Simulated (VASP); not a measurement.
# GaNi (Pm-3m) in VASP: notebook

One crystal, GaNi, is run at these levels: PBE; tasks: equation of state.

Everything below comes from runs of VASP 6.6.1. Logs are shortened: lines on timing, memory, paths and dates and some standing lists are left out, and cuts for length are marked.

## Step 1: The undisturbed crystal

Symmetry: Pm-3m, No. 221, cubic system. The conventional cell has a = 2.886 Å, b = 2.886 Å, c = 2.886 Å, α = 90.00°, β = 90.00°, γ = 90.00°. Ga (site symmetry m-3m) has 8 Ni at 2.50 Å as nearest neighbours. Ni (site symmetry m-3m) has 8 Ga at 2.50 Å as nearest neighbours.

## Step 2: Equation of state, PBE, collinear spin, ferromagnetic start, 11.66 Å³/atom

Contents of INCAR:

```
PREC = Accurate
ENCUT = 900
EDIFF = 1E-8
ISMEAR = 1
SIGMA = 0.05
LREAL = F
LASPH = T
NELM = 100
ALGO = Normal
ISIF = 2
LWAVE = F
LCHARG = F
ISPIN = 2
MAGMOM = 0 1
LORBIT = 11
LMAXMIX = 4
GGA = PE
ADDGRID = F
```

Contents of KPOINTS:

```
regular mesh
0
Gamma
  11 11 11
```

Contents of POSCAR:

```
GaNi
1.0
    2.8568464916      0.0000000000      0.0000000000
    0.0000000000      2.8568464916      0.0000000000
    0.0000000000      0.0000000000      2.8568464916
Ga Ni
1 1
Direct
    0.0000000000      0.0000000000      0.0000000000
    0.5000000000      0.5000000000      0.5000000000
```

Potentials or basis: VASP PAW PBE potentials, release 64 (Ga, Ni).

Command:

```console
$ cat potpaw_PBE.64/Ga/POTCAR potpaw_PBE.64/Ni/POTCAR > POTCAR
$ mpirun -np 1 vasp_std > vasp.out
```

OUTCAR:

```text
PREC = Accurate
   ENCUT = 900
   EDIFF = 1E-8
   ISMEAR = 1
   LREAL = F
   LASPH = T
   NELM = 100
   ISIF = 2
   ISPIN = 2
   LORBIT = 11
   GGA = PE

 ion  position               nearest neighbor table
   1  0.000  0.000  0.000-   2 2.47   2 2.47   2 2.47   2 2.47   2 2.47   2 2.47   2 2.47   2 2.47

   2  0.500  0.500  0.500-   1 2.47   1 2.47   1 2.47   1 2.47   1 2.47   1 2.47   1 2.47   1 2.47

  LATTYP: Found a simple cubic cell.
 ALAT       =     2.8568464916

  Lattice vectors:

 A1 = (   2.8568464916,   0.0000000000,   0.0000000000)
 A2 = (   0.0000000000,   2.8568464916,   0.0000000000)
 A3 = (   0.0000000000,   0.0000000000,   2.8568464916)

Analysis of symmetry for initial positions (statically):
=====================================================================
 Subroutine PRICEL returns:
 Original cell was already a primitive cell.

 Routine SETGRP: Setting up the symmetry group for a
 simple cubic supercell.

 Subroutine GETGRP returns: Found 48 space group operations
 (whereof 48 operations were pure point group operations)
 out of a pool of 48 trial point group operations.

The static configuration has the point symmetry O_h .

Analysis of symmetry for dynamics (positions and initial velocities):
=====================================================================
 Subroutine PRICEL returns:
 Original cell was already a primitive cell.

 Routine SETGRP: Setting up the symmetry group for a
 simple cubic supercell.

 Subroutine GETGRP returns: Found 48 space group operations
 (whereof 48 operations were pure point group operations)
 out of a pool of 48 trial point group operations.

The dynamic configuration has the point symmetry O_h .

Analysis of structural, dynamic, and magnetic symmetry:
=====================================================================
 Subroutine PRICEL returns:
 Original cell was already a primitive cell.

 Routine SETGRP: Setting up the symmetry group for a
 simple cubic supercell.

 Subroutine GETGRP returns: Found 48 space group operations
 (whereof 48 operations were pure point group operations)
 out of a pool of 48 trial point group operations.

The overall configuration has the point symmetry O_h .

 Subroutine INISYM returns: Found 48 space group operations
 (whereof 48 operations are pure point group operations),
 and found     1 'primitive' translations

----------------------------------------------------------------------------------------

                                     Primitive cell

  volume of cell :      23.3164

  direct lattice vectors                    reciprocal lattice vectors
[... 137 lines left out ...]
  energy without entropy =       -9.11108927  energy(sigma->0) =       -9.11125736

 E-fermi :   7.6099     XC(G=0): -12.4745

 val. band max:        7.5915019044   @ k =   0.3636   0.2727   0.0909
 cond. band min:       7.6958010716   @ k =   0.3636   0.1818   0.1818
 fundamental gap:      0.1042991672
 Fermi energy:         7.6099123178

 spin component 1

 k-point     1 :       0.0000    0.0000    0.0000
  band No.  band energies     occupation
      1      -4.8002      1.00000
      2       4.5856      1.00000
      3       4.5856      1.00000
      4       6.1819      1.00000
      5       6.1819      1.00000
      6       6.1819      1.00000
      7      12.7330      0.00000
      8      12.7330      0.00000
      9      12.7330      0.00000
     10      18.3490      0.00000
     11      18.3490      0.00000
[... 310 lines left out ...]
  band No.  band energies     occupation
      1      -3.0874      1.00000
      2       3.8904      1.00000
      3       4.7271      1.00000
      4       5.5628      1.00000
      5       5.5774      1.00000
      6       6.0823      1.00000
      7       8.1491     -0.00000
      8      13.5349      0.00000
      9      13.6383      0.00000
     10      20.4609      0.00000
     11      21.6222      0.00000

 [... further k-points ...]

 spin component 2

 k-point     1 :       0.0000    0.0000    0.0000
  band No.  band energies     occupation
      1      -4.8002      1.00000
      2       4.5856      1.00000
      3       4.5856      1.00000
      4       6.1819      1.00000
      5       6.1819      1.00000
      6       6.1819      1.00000
      7      12.7330      0.00000
      8      12.7330      0.00000
      9      12.7330      0.00000
     10      18.3490      0.00000
     11      18.3490      0.00000
[... 310 lines left out ...]
  band No.  band energies     occupation
      1      -3.0874      1.00000
      2       3.8904      1.00000
      3       4.7271      1.00000
      4       5.5629      1.00000
      5       5.5774      1.00000
      6       6.0823      1.00000
      7       8.1491     -0.00000
      8      13.5349      0.00000
      9      13.6383      0.00000
     10      20.4609      0.00000
     11      21.6222      0.00000

 [... further k-points ...]

------------------------ aborting loop because EDIFF is reached ----------------------------------------

  FORCE on cell =-STRESS in cart. coord.  units (eV):
  Direction    XX          YY          ZZ          XY          YZ          ZX
  --------------------------------------------------------------------------------------
  -------------------------------------------------------------------------------------
  Total        1.6352209      1.6352209      1.6352209      0.0000000      0.0000000     -0.0000000
  in kB      112.3637693    112.3637693    112.3637693      0.0000000      0.0000000     -0.0000000
  external PRESSURE =     112.3637693 kB  Pullay stress =       0.0000000 kB

 VOLUME and BASIS-vectors are now :
 -----------------------------------------------------------------------------
  energy-cutoff  :      900.00
  volume of cell :       23.32
      direct lattice vectors                 reciprocal lattice vectors
     2.856846492  0.000000000  0.000000000     0.350036309  0.000000000  0.000000000
     0.000000000  2.856846492  0.000000000     0.000000000  0.350036309  0.000000000
     0.000000000  0.000000000  2.856846492     0.000000000  0.000000000  0.350036309

 POSITION                                       TOTAL-FORCE (eV/Angst)
 -----------------------------------------------------------------------------------
      0.00000      0.00000      0.00000         0.000000      0.000000      0.000000
      1.42842      1.42842      1.42842         0.000000      0.000000      0.000000
 -----------------------------------------------------------------------------------
    total drift:                                0.000000      0.000000      0.000000

  FREE ENERGIE OF THE ION-ELECTRON SYSTEM (eV)
  ---------------------------------------------------
  free  energy   TOTEN  =        -9.1113414029 eV

  energy  without entropy=       -9.1110892736  energy(sigma->0) =       -9.11125736

 total charge

# of ion       s       p       d       tot
------------------------------------------
    1        1.066   1.381   0.227   2.674
    2        0.443   0.494   8.522   9.459
--------------------------------------------------
tot          1.509   1.876   8.749  12.133

 magnetization (x)

# of ion       s       p       d       tot
------------------------------------------
    1       -0.000   0.000  -0.000   0.000
    2        0.000   0.000   0.000   0.000
--------------------------------------------------
tot          0.000   0.000   0.000   0.000
```

OSZICAR:

```text
N       E                     dE             d eps       ncg     rms          rms(c)
DAV:   1     0.579199057978E+02    0.57920E+02   -0.95361E+03  2464   0.217E+03
DAV:   2    -0.782881888759E+01   -0.65749E+02   -0.62053E+02  2518   0.260E+02
DAV:   3    -0.992420372568E+01   -0.20954E+01   -0.20626E+01  2860   0.533E+01
DAV:   4    -0.994221363680E+01   -0.18010E-01   -0.18000E-01  2810   0.432E+00
DAV:   5    -0.994251662812E+01   -0.30299E-03   -0.30298E-03  2864   0.626E-01    0.106E+01
DAV:   6    -0.108096662392E+02   -0.86715E+00   -0.27467E+01  2831   0.873E+01    0.114E+01
DAV:   7    -0.914567929683E+01    0.16640E+01   -0.95649E+00  2868   0.545E+01    0.239E+00
DAV:   8    -0.912547743940E+01    0.20202E-01   -0.23655E-01  2981   0.538E+00    0.116E+00
DAV:   9    -0.911133370453E+01    0.14144E-01   -0.44425E-02  2916   0.340E+00    0.428E-01
DAV:  10    -0.911142043145E+01   -0.86727E-04   -0.16908E-03  3174   0.509E-01    0.160E-01
DAV:  11    -0.911133597484E+01    0.84457E-04   -0.41804E-04  3278   0.259E-01    0.684E-02
DAV:  12    -0.911134273483E+01   -0.67600E-05   -0.77793E-05  2865   0.112E-01    0.202E-02
DAV:  13    -0.911134256205E+01    0.17278E-06   -0.50466E-06  2955   0.369E-02    0.165E-02
DAV:  14    -0.911134165478E+01    0.90727E-06   -0.11804E-06  2854   0.186E-02    0.132E-03
DAV:  15    -0.911134146571E+01    0.18907E-06   -0.43008E-08  2533   0.228E-03    0.747E-04
DAV:  16    -0.911134140297E+01    0.62740E-07   -0.92105E-09  1495   0.987E-04    0.439E-04
DAV:  17    -0.911134140292E+01    0.51159E-10   -0.16813E-09  1418   0.570E-04
   1 F= -.91113414E+01 E0= -.91112574E+01  d E =-.252129E-03  mag=    -0.0000
```

stdout:

```text
POSCAR found type information on POSCAR GaNi
 POSCAR found :  2 types and       2 ions
 scaLAPACK will be used
 LDA part: xc-table for (Slater+PW92), standard interpolation
 POSCAR, INCAR and KPOINTS ok, starting setup
 FFT: planning ... GRIDC
 FFT: planning ... GRID_SOFT
 FFT: planning ... GRID
 WAVECAR not read
 entering main loop
```

Run time: 90 s. Hardware: 1 thread of AMD EPYC 7R43 (Zen 3), shared host; peak memory 0.18 GiB.

What came out:

```yaml
Free_energy: -9.1113 eV
Pressure: 11.2 GPa
Band_gap_on_the_k_mesh: none (metal or under the smearing width)
Net_moment: 0.00 μB per cell
Valence_electrons_inside_the_program's_atomic_spheres: Ga 2.67; Ni 9.46
```

## Step 3: Equation of state, PBE, collinear spin, ferromagnetic start, 12.38 Å³/atom

INCAR is that of step 2.

KPOINTS is that of step 2.

Contents of POSCAR:

```
GaNi
1.0
    2.9145761159      0.0000000000      0.0000000000
    0.0000000000      2.9145761159      0.0000000000
    0.0000000000      0.0000000000      2.9145761159
Ga Ni
1 1
Direct
    0.0000000000      0.0000000000      0.0000000000
    0.5000000000      0.5000000000      0.5000000000
```

Potentials or basis: VASP PAW PBE potentials, release 64 (Ga, Ni).

Command:

```console
$ cat potpaw_PBE.64/Ga/POTCAR potpaw_PBE.64/Ni/POTCAR > POTCAR
$ mpirun -np 1 vasp_std > vasp.out
```

Run time: 1.7 min. Hardware: 1 thread of AMD EPYC 7R43 (Zen 3), shared host; peak memory 0.2 GiB.

The run converged. Its results:

| Property | Result |
| --- | --- |
| Free energy | -9.1603 eV |
| Pressure | 0.3 GPa |
| Band gap on the k mesh | none (metal or under the smearing width) |
| Net moment | 0.00 μB per cell |
| Valence electrons inside the program's atomic spheres | Ga 2.53; Ni 9.36 |

## Step 4: Equation of state, PBE, collinear spin, ferromagnetic start, 11.66 Å³/atom

INCAR, as its differences from that of step 3:

```diff
@@ -1,6 +1,6 @@
 PREC = Accurate
-ENCUT = 900
-EDIFF = 1E-8
+ENCUT = 280
+EDIFF = 1E-6
 ISMEAR = 1
-SIGMA = 0.05
+SIGMA = 0.15
 LREAL = F
```

Contents of KPOINTS:

```
regular mesh
0
Gamma
  2 2 2
```

Contents of POSCAR:

```
GaNi
1.0
    2.8568464916      0.0000000000      0.0000000000
    0.0000000000      2.8568464916      0.0000000000
    0.0000000000      0.0000000000      2.8568464916
Ga Ni
1 1
Direct
    0.0000000000      0.0000000000      0.0000000000
    0.5000000000      0.5000000000      0.5000000000
```

Command:

```console
$ cat potpaw_PBE.64/Ga/POTCAR potpaw_PBE.64/Ni/POTCAR > POTCAR
$ mpirun -np 1 vasp_std > vasp.out
```

Run time: 6.6 s. Hardware: 1 thread of AMD EPYC 7R43 (Zen 3), shared host; peak memory 0.08 GiB.

These settings aren't checked as converged: the numbers below hold their error.

Results:

```
Free energy                                           : -9.5001 eV
Band gap on the k mesh                                : none (metal or under the smearing width)
Net moment                                            : 0.25 μB per cell
Site moments                                          : Ga -0.00; Ni +0.25 μB
Valence electrons inside the program's atomic spheres : Ga 2.72; Ni 9.41
```

Caveat: the k mesh is coarse (spacing up to 1.10 Å⁻¹), so the values aren't converged; the cutoff is under 1.25 times the usual one of these potentials, so pressure, stress and relaxed cells hold a basis-set (Pulay) error.

## Step 5: Equation of state, PBE, collinear spin, ferromagnetic start, 12.38 Å³/atom

INCAR is that of step 4.

KPOINTS is that of step 4.

Contents of POSCAR:

```
GaNi
1.0
    2.9145761159      0.0000000000      0.0000000000
    0.0000000000      2.9145761159      0.0000000000
    0.0000000000      0.0000000000      2.9145761159
Ga Ni
1 1
Direct
    0.0000000000      0.0000000000      0.0000000000
    0.5000000000      0.5000000000      0.5000000000
```

Command:

```console
$ cat potpaw_PBE.64/Ga/POTCAR potpaw_PBE.64/Ni/POTCAR > POTCAR
$ mpirun -np 1 vasp_std > vasp.out
```

Run time: 7 s. Hardware: 1 thread of AMD EPYC 7R43 (Zen 3), shared host; peak memory 0.08 GiB.

These settings aren't checked as converged: the numbers below hold their error.

Results:

```yaml
Free_energy: -9.5198 eV
Band_gap_on_the_k_mesh: none (metal or under the smearing width)
Net_moment: 0.25 μB per cell
Site_moments: Ga -0.00; Ni +0.26 μB
Valence_electrons_inside_the_program's_atomic_spheres: Ga 2.57; Ni 9.30
```

Caveat: the k mesh is coarse (spacing up to 1.08 Å⁻¹), so the values aren't converged; the cutoff is under 1.25 times the usual one of these potentials, so pressure, stress and relaxed cells hold a basis-set (Pulay) error.

## Step 6: Equation of state, PBE, collinear spin, ferromagnetic start, 11.66 Å³/atom

INCAR, as its differences from that of step 5:

```diff
@@ -1,3 +1,3 @@
 PREC = Accurate
-ENCUT = 280
+ENCUT = 340
 EDIFF = 1E-6
```

KPOINTS is that of step 5.

Contents of POSCAR:

```
GaNi
1.0
    2.8568464916      0.0000000000      0.0000000000
    0.0000000000      2.8568464916      0.0000000000
    0.0000000000      0.0000000000      2.8568464916
Ga Ni
1 1
Direct
    0.0000000000      0.0000000000      0.0000000000
    0.5000000000      0.5000000000      0.5000000000
```

Potentials or basis: VASP PAW PBE potentials, release 64 (Ga, Ni).

Command:

```console
$ cat potpaw_PBE.64/Ga/POTCAR potpaw_PBE.64/Ni/POTCAR > POTCAR
$ mpirun -np 1 vasp_std > vasp.out
```

It took 7.6 s on 1 thread of AMD EPYC 7R43 (Zen 3), shared host; peak memory 0.09 GiB.

The run converged, but some of its settings lie outside the range that counts as converged, so its numbers aren't taken as properties of the crystal.

What came out:

```yaml
Free_energy: -9.5042 eV
Pressure: 7.5 GPa
Band_gap_on_the_k_mesh: none (metal or under the smearing width)
Net_moment: 0.25 μB per cell
Site_moments: Ga -0.00; Ni +0.25 μB
Valence_electrons_inside_the_program's_atomic_spheres: Ga 2.72; Ni 9.41
```

Caveat: the k mesh is coarse (spacing up to 1.10 Å⁻¹), so the values aren't converged.

## Step 7: Equation of state, PBE, collinear spin, ferromagnetic start, 12.38 Å³/atom

INCAR is that of step 6.

KPOINTS is that of step 6.

Contents of POSCAR:

```
GaNi
1.0
    2.9145761159      0.0000000000      0.0000000000
    0.0000000000      2.9145761159      0.0000000000
    0.0000000000      0.0000000000      2.9145761159
Ga Ni
1 1
Direct
    0.0000000000      0.0000000000      0.0000000000
    0.5000000000      0.5000000000      0.5000000000
```

Command:

```console
$ cat potpaw_PBE.64/Ga/POTCAR potpaw_PBE.64/Ni/POTCAR > POTCAR
$ mpirun -np 1 vasp_std > vasp.out
```

Run time: 7.6 s. Hardware: 1 thread of AMD EPYC 7R43 (Zen 3), shared host; peak memory 0.08 GiB.

The run converged, but some of its settings lie outside the range that counts as converged, so its numbers aren't taken as properties of the crystal.

What came out:

```yaml
Free_energy: -9.5207 eV
Pressure: -3.5 GPa
Band_gap_on_the_k_mesh: none (metal or under the smearing width)
Net_moment: 0.25 μB per cell
Site_moments: Ga -0.00; Ni +0.25 μB
Valence_electrons_inside_the_program's_atomic_spheres: Ga 2.57; Ni 9.30
```

Caveat: the k mesh is coarse (spacing up to 1.08 Å⁻¹), so the values aren't converged.

## Step 8: Equation of state, PBE, collinear spin, ferromagnetic start, 11.66 Å³/atom

INCAR, as its differences from that of step 7:

```diff
@@ -1,3 +1,3 @@
 PREC = Accurate
-ENCUT = 340
+ENCUT = 400
 EDIFF = 1E-6
```

KPOINTS is that of step 7.

Contents of POSCAR:

```
GaNi
1.0
    2.8568464916      0.0000000000      0.0000000000
    0.0000000000      2.8568464916      0.0000000000
    0.0000000000      0.0000000000      2.8568464916
Ga Ni
1 1
Direct
    0.0000000000      0.0000000000      0.0000000000
    0.5000000000      0.5000000000      0.5000000000
```

Command:

```console
$ cat potpaw_PBE.64/Ga/POTCAR potpaw_PBE.64/Ni/POTCAR > POTCAR
$ mpirun -np 1 vasp_std > vasp.out
```

Run time: 8.3 s. Hardware: 1 thread of AMD EPYC 7R43 (Zen 3), shared host; peak memory 0.09 GiB.

These settings aren't checked as converged: the numbers below hold their error.

Results:

```yaml
Free_energy: -9.5000 eV
Pressure: 7.3 GPa
Band_gap_on_the_k_mesh: none (metal or under the smearing width)
Net_moment: 0.25 μB per cell
Site_moments: Ga -0.00; Ni +0.25 μB
Valence_electrons_inside_the_program's_atomic_spheres: Ga 2.72; Ni 9.42
```

Caveat: the k mesh is coarse (spacing up to 1.10 Å⁻¹), so the values aren't converged.

## Step 9: Equation of state, PBE, collinear spin, ferromagnetic start, 12.38 Å³/atom

INCAR is that of step 8.

KPOINTS is that of step 8.

Contents of POSCAR:

```
GaNi
1.0
    2.9145761159      0.0000000000      0.0000000000
    0.0000000000      2.9145761159      0.0000000000
    0.0000000000      0.0000000000      2.9145761159
Ga Ni
1 1
Direct
    0.0000000000      0.0000000000      0.0000000000
    0.5000000000      0.5000000000      0.5000000000
```

Potentials or basis: VASP PAW PBE potentials, release 64 (Ga, Ni).

Command:

```console
$ cat potpaw_PBE.64/Ga/POTCAR potpaw_PBE.64/Ni/POTCAR > POTCAR
$ mpirun -np 1 vasp_std > vasp.out
```

Wall time 12 s (1 thread of AMD EPYC 7R43 (Zen 3), shared host); peak memory 0.1 GiB.

The run converged, but some of its settings lie outside the range that counts as converged, so its numbers aren't taken as properties of the crystal.

Results:

```yaml
Free_energy: -9.5169 eV
Pressure: -3.6 GPa
Band_gap_on_the_k_mesh: none (metal or under the smearing width)
Net_moment: 0.25 μB per cell
Site_moments: Ga -0.00; Ni +0.25 μB
Valence_electrons_inside_the_program's_atomic_spheres: Ga 2.57; Ni 9.31
```

Caveat: the k mesh is coarse (spacing up to 1.08 Å⁻¹), so the values aren't converged.

## Step 10: Equation of state, PBE, collinear spin, ferromagnetic start, 11.66 Å³/atom

INCAR, as its differences from that of step 9:

```diff
@@ -1,3 +1,3 @@
 PREC = Accurate
-ENCUT = 400
+ENCUT = 460
 EDIFF = 1E-6
```

KPOINTS is that of step 9.

Contents of POSCAR:

```
GaNi
1.0
    2.8568464916      0.0000000000      0.0000000000
    0.0000000000      2.8568464916      0.0000000000
    0.0000000000      0.0000000000      2.8568464916
Ga Ni
1 1
Direct
    0.0000000000      0.0000000000      0.0000000000
    0.5000000000      0.5000000000      0.5000000000
```

Command:

```console
$ cat potpaw_PBE.64/Ga/POTCAR potpaw_PBE.64/Ni/POTCAR > POTCAR
$ mpirun -np 1 vasp_std > vasp.out
```

Wall time 8.8 s (1 thread of AMD EPYC 7R43 (Zen 3), shared host); peak memory 0.09 GiB.

These settings aren't checked as converged: the numbers below hold their error.

What came out:

```
Free energy                                           : -9.4992 eV
Pressure                                              : 7.6 GPa
Band gap on the k mesh                                : none (metal or under the smearing width)
Net moment                                            : 0.25 μB per cell
Site moments                                          : Ga -0.00; Ni +0.25 μB
Valence electrons inside the program's atomic spheres : Ga 2.72; Ni 9.42
```

Caveat: the k mesh is coarse (spacing up to 1.10 Å⁻¹), so the values aren't converged.

(Continued in part 2 of 8.)
